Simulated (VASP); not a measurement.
# ZnS: vacancy energy by DFT and by machine-learned force fields

ZnS, defect, 62 atoms in the cell. PBE, vacancy by machine-learned force field beside DFT; PAW potentials Zn, S (PBE set).

Atoms in the training cell: 64; Target temperature (K): 700; Atoms removed: Zn, S.

## Input

INCAR.step1:
```
ALGO = Normal ; EDIFF = 1E-7
EDIFFG = -0.005 ; ENCUT = 360
GGA = PE ; IBRION = 2
ISIF = 3 ; ISMEAR = 0
LASPH = T ; LCHARG = F
LREAL = Auto ; LWAVE = F
NCORE = 4 ; NELM = 80
NELMIN = 4 ; NSW = 40
PREC = Normal ; SIGMA = 0.05
```

INCAR.step2, as INCAR.step1 but for:
```
- EDIFF = 1E-7
- EDIFFG = -0.005
- IBRION = 2
- ISIF = 3
- NSW = 40
+ EDIFF = 1E-6
+ ISYM = 0
```

INCAR.step3, as INCAR.step2 but for:
```
+ EDIFFG = -0.02
+ IBRION = 2
+ ISIF = 2
+ NSW = 60
```

INCAR.step4:
```
IBRION = -1 ; ISYM = 0
LCHARG = F ; LWAVE = F
ML_LMLFF = T ; ML_MODE = run
NSW = 0
```

INCAR.step5:
```
EDIFFG = -0.01 ; IBRION = 2
ISIF = 2 ; ISYM = 0
LCHARG = F ; LWAVE = F
ML_IERR = 1 ; ML_LMLFF = T
ML_MODE = run ; NSW = 400
```

INCAR.step6:
```
ALGO = Normal ; EDIFF = 1E-6
ENCUT = 360 ; GGA = PE
IBRION = 0 ; ISIF = 2
ISMEAR = 0 ; ISYM = 0
LANGEVIN_GAMMA = 10 10 ; LASPH = T
LCHARG = F ; LREAL = Auto
LWAVE = F ; MDALGO = 3
ML_CTIFOR = 0.02 ; ML_ICRITERIA = 0
ML_LMLFF = T ; ML_MB = 1600
ML_MCONF = 900 ; ML_MODE = train
NCORE = 4 ; NELM = 80
NELMIN = 4 ; NSW = 2000
NWRITE = 0 ; POTIM = 2
PREC = Normal ; RANDOM_SEED = 20696 0 0
SIGMA = 0.05 ; TEBEG = 350
TEEND = 910
```

INCAR.step7:
```
LCHARG = F ; LWAVE = F
ML_LMLFF = T ; ML_MODE = refit
```

KPOINTS:
```
k-points
0
Gamma
  1 1 1
```

POSCAR.step1:
```
ZnS
1.0
   10.8080000000      0.0000000000      0.0000000000
    0.0000000000     10.8080000000      0.0000000000
    0.0000000000      0.0000000000     10.8080000000
Zn S
31 31
Direct
    0.1250000000      0.6250000000      0.3750000000
    0.1250000000      0.3750000000      0.6250000000
    0.3750000000      0.3750000000      0.3750000000
    0.6250000000      0.6250000000      0.3750000000
    0.8750000000      0.8750000000      0.3750000000
    0.1250000000      0.1250000000      0.3750000000
    0.6250000000      0.3750000000      0.6250000000
    0.8750000000      0.6250000000      0.6250000000
    0.1250000000      0.8750000000      0.6250000000
    0.8750000000      0.3750000000      0.8750000000
    0.1250000000      0.6250000000      0.8750000000
    0.1250000000      0.3750000000      0.1250000000
    0.3750000000      0.8750000000      0.3750000000
    0.6250000000      0.1250000000      0.3750000000
    0.3750000000      0.6250000000      0.6250000000
    0.6250000000      0.8750000000      0.6250000000
    0.8750000000      0.1250000000      0.6250000000
    0.3750000000      0.3750000000      0.8750000000
    0.6250000000      0.6250000000      0.8750000000
    0.8750000000      0.8750000000      0.8750000000
    0.1250000000      0.1250000000      0.8750000000
    0.6250000000      0.3750000000      0.1250000000
    0.8750000000      0.6250000000      0.1250000000
    0.1250000000      0.8750000000      0.1250000000
    0.3750000000      0.1250000000      0.6250000000
    0.3750000000      0.8750000000      0.8750000000
    0.6250000000      0.1250000000      0.8750000000
    0.3750000000      0.6250000000      0.1250000000
    0.6250000000      0.8750000000      0.1250000000
    0.8750000000      0.1250000000      0.1250000000
    0.3750000000      0.1250000000      0.1250000000
    0.7500000000      0.2500000000      0.0000000000
    0.7500000000      0.0000000000      0.2500000000
    0.0000000000      0.0000000000      0.0000000000
    0.2500000000      0.2500000000      0.0000000000
    0.5000000000      0.5000000000      0.0000000000
    0.7500000000      0.7500000000      0.0000000000
    0.2500000000      0.0000000000      0.2500000000
    0.5000000000      0.2500000000      0.2500000000
    0.7500000000      0.5000000000      0.2500000000
    0.5000000000      0.0000000000      0.5000000000
    0.7500000000      0.2500000000      0.5000000000
    0.7500000000      0.0000000000      0.7500000000
    0.0000000000      0.5000000000      0.0000000000
    0.2500000000      0.7500000000      0.0000000000
    0.0000000000      0.2500000000      0.2500000000
    0.2500000000      0.5000000000      0.2500000000
    0.5000000000      0.7500000000      0.2500000000
    0.0000000000      0.0000000000      0.5000000000
    0.2500000000      0.2500000000      0.5000000000
    0.5000000000      0.5000000000      0.5000000000
    0.7500000000      0.7500000000      0.5000000000
    0.2500000000      0.0000000000      0.7500000000
    0.5000000000      0.2500000000      0.7500000000
    0.7500000000      0.5000000000      0.7500000000
    0.0000000000      0.7500000000      0.2500000000
    0.0000000000      0.5000000000      0.5000000000
    0.2500000000      0.7500000000      0.5000000000
    0.0000000000      0.2500000000      0.7500000000
    0.2500000000      0.5000000000      0.7500000000
    0.5000000000      0.7500000000      0.7500000000
    0.0000000000      0.7500000000      0.7500000000
```

POSCAR.step2:
```
ZnS
1.0
   10.8080000000      0.0000000000      0.0000000000
    0.0000000000     10.8080000000      0.0000000000
    0.0000000000      0.0000000000     10.8080000000
Zn S
32 32
Direct
    0.8750000000      0.3750000000      0.3750000000
    0.1250000000      0.6250000000      0.3750000000
    0.1250000000      0.3750000000      0.6250000000
    0.3750000000      0.3750000000      0.3750000000
    0.6250000000      0.6250000000      0.3750000000
    0.8750000000      0.8750000000      0.3750000000
    0.1250000000      0.1250000000      0.3750000000
    0.6250000000      0.3750000000      0.6250000000
    0.8750000000      0.6250000000      0.6250000000
    0.1250000000      0.8750000000      0.6250000000
    0.8750000000      0.3750000000      0.8750000000
    0.1250000000      0.6250000000      0.8750000000
    0.1250000000      0.3750000000      0.1250000000
    0.3750000000      0.8750000000      0.3750000000
    0.6250000000      0.1250000000      0.3750000000
    0.3750000000      0.6250000000      0.6250000000
    0.6250000000      0.8750000000      0.6250000000
    0.8750000000      0.1250000000      0.6250000000
    0.3750000000      0.3750000000      0.8750000000
    0.6250000000      0.6250000000      0.8750000000
    0.8750000000      0.8750000000      0.8750000000
    0.1250000000      0.1250000000      0.8750000000
    0.6250000000      0.3750000000      0.1250000000
    0.8750000000      0.6250000000      0.1250000000
    0.1250000000      0.8750000000      0.1250000000
    0.3750000000      0.1250000000      0.6250000000
    0.3750000000      0.8750000000      0.8750000000
    0.6250000000      0.1250000000      0.8750000000
    0.3750000000      0.6250000000      0.1250000000
    0.6250000000      0.8750000000      0.1250000000
    0.8750000000      0.1250000000      0.1250000000
    0.3750000000      0.1250000000      0.1250000000
    0.5000000000      0.0000000000      0.0000000000
    0.7500000000      0.2500000000      0.0000000000
    0.7500000000      0.0000000000      0.2500000000
    0.0000000000      0.0000000000      0.0000000000
    0.2500000000      0.2500000000      0.0000000000
    0.5000000000      0.5000000000      0.0000000000
    0.7500000000      0.7500000000      0.0000000000
    0.2500000000      0.0000000000      0.2500000000
    0.5000000000      0.2500000000      0.2500000000
    0.7500000000      0.5000000000      0.2500000000
    0.5000000000      0.0000000000      0.5000000000
    0.7500000000      0.2500000000      0.5000000000
    0.7500000000      0.0000000000      0.7500000000
    0.0000000000      0.5000000000      0.0000000000
    0.2500000000      0.7500000000      0.0000000000
    0.0000000000      0.2500000000      0.2500000000
    0.2500000000      0.5000000000      0.2500000000
    0.5000000000      0.7500000000      0.2500000000
    0.0000000000      0.0000000000      0.5000000000
    0.2500000000      0.2500000000      0.5000000000
    0.5000000000      0.5000000000      0.5000000000
    0.7500000000      0.7500000000      0.5000000000
    0.2500000000      0.0000000000      0.7500000000
    0.5000000000      0.2500000000      0.7500000000
    0.7500000000      0.5000000000      0.7500000000
    0.0000000000      0.7500000000      0.2500000000
    0.0000000000      0.5000000000      0.5000000000
    0.2500000000      0.7500000000      0.5000000000
    0.0000000000      0.2500000000      0.7500000000
    0.2500000000      0.5000000000      0.7500000000
    0.5000000000      0.7500000000      0.7500000000
    0.0000000000      0.7500000000      0.7500000000
```

POSCAR.step6:
```
ZnS
1.0
   10.808000000000      0.000000000000      0.000000000000
    0.000000000000     10.808000000000      0.000000000000
    0.000000000000      0.000000000000     10.808000000000
Zn S
31 31
Direct
    0.118811200078      0.618811210884      0.381616206751
    0.118811515607      0.381614949253      0.618811497531
    0.374558031306      0.376686108296      0.376686381582
    0.631207296943      0.617624258823      0.372149040452
    0.876687153786      0.874557084864      0.376687486232
    0.117624177061      0.131207400755      0.372149128663
    0.631207070243      0.372151050231      0.617624790400
    0.881614864454      0.618811517865      0.618811502442
    0.122245324234      0.874278309542      0.622244428242
    0.876687396017      0.376687459857      0.874555484657
    0.122245338816      0.622245401466      0.874279446057
    0.117624076984      0.372151645919      0.131207031469
    0.374909250948      0.874909187262      0.377948864173
    0.630136997724      0.130137422169      0.384970177270
    0.374278401769      0.622245234790      0.622244274898
    0.625886959780      0.875239874865      0.620274447265
    0.872150856332      0.131207298175      0.617624642043
    0.374908708760      0.377950708307      0.874907043249
    0.625886901370      0.620272323683      0.875241871894
    0.877950659972      0.874908606743      0.874906991946
    0.120272144204      0.125886879061      0.875241787910
    0.630137184438      0.384968432151      0.130137295002
    0.872151366718      0.617624008071      0.131207126764
    0.120272617329      0.875240095642      0.125888141016
    0.375239844807      0.125886963242      0.620274495430
    0.344988155003      0.844988194635      0.844989123865
    0.655480473499      0.155480546882      0.845619172296
    0.375240148069      0.620272834571      0.125888176266
    0.655481390647      0.845619134600      0.155479705641
    0.884968609002      0.130137470175      0.130137175404
    0.345618444497      0.155480561916      0.155478813993
    0.751085841896      0.251085709008      0.003783551354
    0.751085343794      0.003784196123      0.251085550883
    0.999443753527      0.999804749488      0.999805966689
    0.248843484072      0.251277174833      0.997272209554
    0.499804627248      0.499443794669      0.999805938451
    0.751276676063      0.748844199177      0.997273137206
    0.248843969570      0.997273201044      0.251275635176
    0.503783603059      0.251083748246      0.251084075762
    0.755909762180      0.494980648184      0.255908770586
    0.499805082655      0.999805172583      0.499445194028
    0.755909547339      0.255909587857      0.494981499656
    0.751275851630      0.997273790037      0.748844223911
    0.000065783844      0.500065798220      0.000756983846
    0.248761331267      0.748761407664      0.002945267244
    0.994980752742      0.255909906218      0.255908880373
    0.249082945373      0.499959678318      0.250378896743
    0.497274107101      0.748844721560      0.251275167660
    0.000066184853      0.000757760935      0.500065553788
    0.249083241227      0.250377847148      0.499959735975
    0.500757497733      0.500065935700      0.500065283591
    0.750377859351      0.749083152398      0.499959943364
    0.248760780984      0.002944036871      0.748762298074
    0.497273765383      0.251275885684      0.748844268636
    0.750377883242      0.499960321415      0.749083385570
    0.999959846684      0.749082764277      0.250378936788
    0.993434671270      0.493434677211      0.493435502247
    0.249773712528      0.749773861494      0.499940920256
    0.999960287022      0.250377923073      0.749083293798
    0.249772977681      0.499942330801      0.749773008464
    0.502943922019      0.748760837029      0.748762269826
    0.999942346265      0.749773008038      0.749772899697
```

POSCAR.step10:
```
ZnS
1.0
   21.6160000000      0.0000000000      0.0000000000
    0.0000000000     21.6160000000      0.0000000000
    0.0000000000      0.0000000000     21.6160000000
Zn S
256 256
Direct
    0.4375000000      0.1875000000      0.1875000000
    0.4375000000      0.1875000000      0.6875000000
    0.4375000000      0.6875000000      0.1875000000
    0.4375000000      0.6875000000      0.6875000000
    0.9375000000      0.1875000000      0.1875000000
    0.9375000000      0.1875000000      0.6875000000
    0.9375000000      0.6875000000      0.1875000000
    0.9375000000      0.6875000000      0.6875000000
    0.0625000000      0.3125000000      0.1875000000
    0.0625000000      0.3125000000      0.6875000000
    0.0625000000      0.8125000000      0.1875000000
    0.0625000000      0.8125000000      0.6875000000
    0.5625000000      0.3125000000      0.1875000000
    0.5625000000      0.3125000000      0.6875000000
    0.5625000000      0.8125000000      0.1875000000
    0.5625000000      0.8125000000      0.6875000000
    0.0625000000      0.1875000000      0.3125000000
    0.0625000000      0.1875000000      0.8125000000
    0.0625000000      0.6875000000      0.3125000000
    0.0625000000      0.6875000000      0.8125000000
    0.5625000000      0.1875000000      0.3125000000
    0.5625000000      0.1875000000      0.8125000000
    0.5625000000      0.6875000000      0.3125000000
    0.5625000000      0.6875000000      0.8125000000
    0.1875000000      0.1875000000      0.1875000000
    0.1875000000      0.1875000000      0.6875000000
    0.1875000000      0.6875000000      0.1875000000
    0.1875000000      0.6875000000      0.6875000000
    0.6875000000      0.1875000000      0.1875000000
    0.6875000000      0.1875000000      0.6875000000
    0.6875000000      0.6875000000      0.1875000000
    0.6875000000      0.6875000000      0.6875000000
    0.3125000000      0.3125000000      0.1875000000
    0.3125000000      0.3125000000      0.6875000000
    0.3125000000      0.8125000000      0.1875000000
    0.3125000000      0.8125000000      0.6875000000
    0.8125000000      0.3125000000      0.1875000000
    0.8125000000      0.3125000000      0.6875000000
    0.8125000000      0.8125000000      0.1875000000
    0.8125000000      0.8125000000      0.6875000000
    0.4375000000      0.4375000000      0.1875000000
    0.4375000000      0.4375000000      0.6875000000
    0.4375000000      0.9375000000      0.1875000000
    0.4375000000      0.9375000000      0.6875000000
    0.9375000000      0.4375000000      0.1875000000
    0.9375000000      0.4375000000      0.6875000000
    0.9375000000      0.9375000000      0.1875000000
    0.9375000000      0.9375000000      0.6875000000
    0.0625000000      0.0625000000      0.1875000000
    0.0625000000      0.0625000000      0.6875000000
    0.0625000000      0.5625000000      0.1875000000
    0.0625000000      0.5625000000      0.6875000000
    0.5625000000      0.0625000000      0.1875000000
    0.5625000000      0.0625000000      0.6875000000
    0.5625000000      0.5625000000      0.1875000000
    0.5625000000      0.5625000000      0.6875000000
    0.3125000000      0.1875000000      0.3125000000
    0.3125000000      0.1875000000      0.8125000000
    0.3125000000      0.6875000000      0.3125000000
    0.3125000000      0.6875000000      0.8125000000
    0.8125000000      0.1875000000      0.3125000000
    0.8125000000      0.1875000000      0.8125000000
    0.8125000000      0.6875000000      0.3125000000
    0.8125000000      0.6875000000      0.8125000000
    0.4375000000      0.3125000000      0.3125000000
    0.4375000000      0.3125000000      0.8125000000
    0.4375000000      0.8125000000      0.3125000000
    0.4375000000      0.8125000000      0.8125000000
    0.9375000000      0.3125000000      0.3125000000
[... 391 lines left out ...]
    0.5000000000      0.3750000000      0.1250000000
    0.5000000000      0.3750000000      0.6250000000
    0.5000000000      0.8750000000      0.1250000000
    0.5000000000      0.8750000000      0.6250000000
    0.0000000000      0.2500000000      0.2500000000
    0.0000000000      0.2500000000      0.7500000000
    0.0000000000      0.7500000000      0.2500000000
    0.0000000000      0.7500000000      0.7500000000
    0.5000000000      0.2500000000      0.2500000000
    0.5000000000      0.2500000000      0.7500000000
    0.5000000000      0.7500000000      0.2500000000
    0.5000000000      0.7500000000      0.7500000000
    0.1250000000      0.3750000000      0.2500000000
    0.1250000000      0.3750000000      0.7500000000
    0.1250000000      0.8750000000      0.2500000000
    0.1250000000      0.8750000000      0.7500000000
    0.6250000000      0.3750000000      0.2500000000
    0.6250000000      0.3750000000      0.7500000000
    0.6250000000      0.8750000000      0.2500000000
    0.6250000000      0.8750000000      0.7500000000
    0.0000000000      0.1250000000      0.3750000000
    0.0000000000      0.1250000000      0.8750000000
    0.0000000000      0.6250000000      0.3750000000
    0.0000000000      0.6250000000      0.8750000000
    0.5000000000      0.1250000000      0.3750000000
    0.5000000000      0.1250000000      0.8750000000
    0.5000000000      0.6250000000      0.3750000000
    0.5000000000      0.6250000000      0.8750000000
    0.1250000000      0.2500000000      0.3750000000
    0.1250000000      0.2500000000      0.8750000000
    0.1250000000      0.7500000000      0.3750000000
    0.1250000000      0.7500000000      0.8750000000
    0.6250000000      0.2500000000      0.3750000000
    0.6250000000      0.2500000000      0.8750000000
    0.6250000000      0.7500000000      0.3750000000
    0.6250000000      0.7500000000      0.8750000000
    0.2500000000      0.3750000000      0.3750000000
    0.2500000000      0.3750000000      0.8750000000
    0.2500000000      0.8750000000      0.3750000000
    0.2500000000      0.8750000000      0.8750000000
    0.7500000000      0.3750000000      0.3750000000
    0.7500000000      0.3750000000      0.8750000000
    0.7500000000      0.8750000000      0.3750000000
    0.7500000000      0.8750000000      0.8750000000
    0.0000000000      0.3750000000      0.3750000000
    0.0000000000      0.3750000000      0.8750000000
    0.0000000000      0.8750000000      0.3750000000
    0.0000000000      0.8750000000      0.8750000000
    0.5000000000      0.3750000000      0.3750000000
    0.5000000000      0.3750000000      0.8750000000
    0.5000000000      0.8750000000      0.3750000000
    0.5000000000      0.8750000000      0.8750000000
```

1 further input file isn't shown.

Commands (each step's output is kept before the next begins):
```
cat potpaw_PBE.64/Zn/POTCAR potpaw_PBE.64/S/POTCAR > POTCAR
cp INCAR.step1 INCAR
cp POSCAR.step1 POSCAR
mpirun -np 8 vasp_gam > vasp.out
cp INCAR.step2 INCAR
cp POSCAR.step2 POSCAR
mpirun -np 8 vasp_gam > vasp.out
cp INCAR.step3 INCAR
cp POSCAR.step1 POSCAR
mpirun -np 8 vasp_gam > vasp.out
cp ../ML_FF.fit ML_FF
cp INCAR.step4 INCAR
cp POSCAR.step2 POSCAR
mpirun -np 8 vasp_gam > vasp.out
cp INCAR.step5 INCAR
cp POSCAR.step1 POSCAR
mpirun -np 8 vasp_gam > vasp.out
cp ../ML_AB.train ML_AB
rm ML_FF
cp INCAR.step6 INCAR
cp POSCAR.step6 POSCAR
mpirun -np 8 vasp_gam > vasp.out
cp ML_ABN ML_AB
cp INCAR.step7 INCAR
cp POSCAR.step1 POSCAR
mpirun -np 8 vasp_gam > vasp.out
cp ML_FFN ML_FF
cp INCAR.step4 INCAR
cp POSCAR.step2 POSCAR
mpirun -np 8 vasp_gam > vasp.out
cp INCAR.step5 INCAR
cp POSCAR.step1 POSCAR
mpirun -np 8 vasp_gam > vasp.out
cp INCAR.step4 INCAR
cp POSCAR.step10 POSCAR
mpirun -np 8 vasp_gam > vasp.out
cp INCAR.step5 INCAR
cp POSCAR.step11 POSCAR
mpirun -np 8 vasp_gam > vasp.out
```

## Result

- Vacancy energy, DFT (eV): 3.32
- Field trained on the bulk alone (eV): 3.32
- Field trained on with the vacancy (eV): 3.28

Energy to make the vacancy (eV):

| Method | Energy | Sites in the cell | Largest spilling factor |
|---|---|---|---|
| DFT | 3.317 | 64 |  |
| Field trained on the bulk alone | 3.321 | 64 | 0.004 |
| Field trained on with the vacancy | 3.282 | 64 | 0.001 |
| The same field, larger cell | 3.442 | 512 | 0.001 |

More than one atom is removed, so that the rest keeps its composition.

VASP 6.6.1 took 1551 s on 8 cores (Intel Xeon 6975P-C (Granite Rapids)), a shared host.
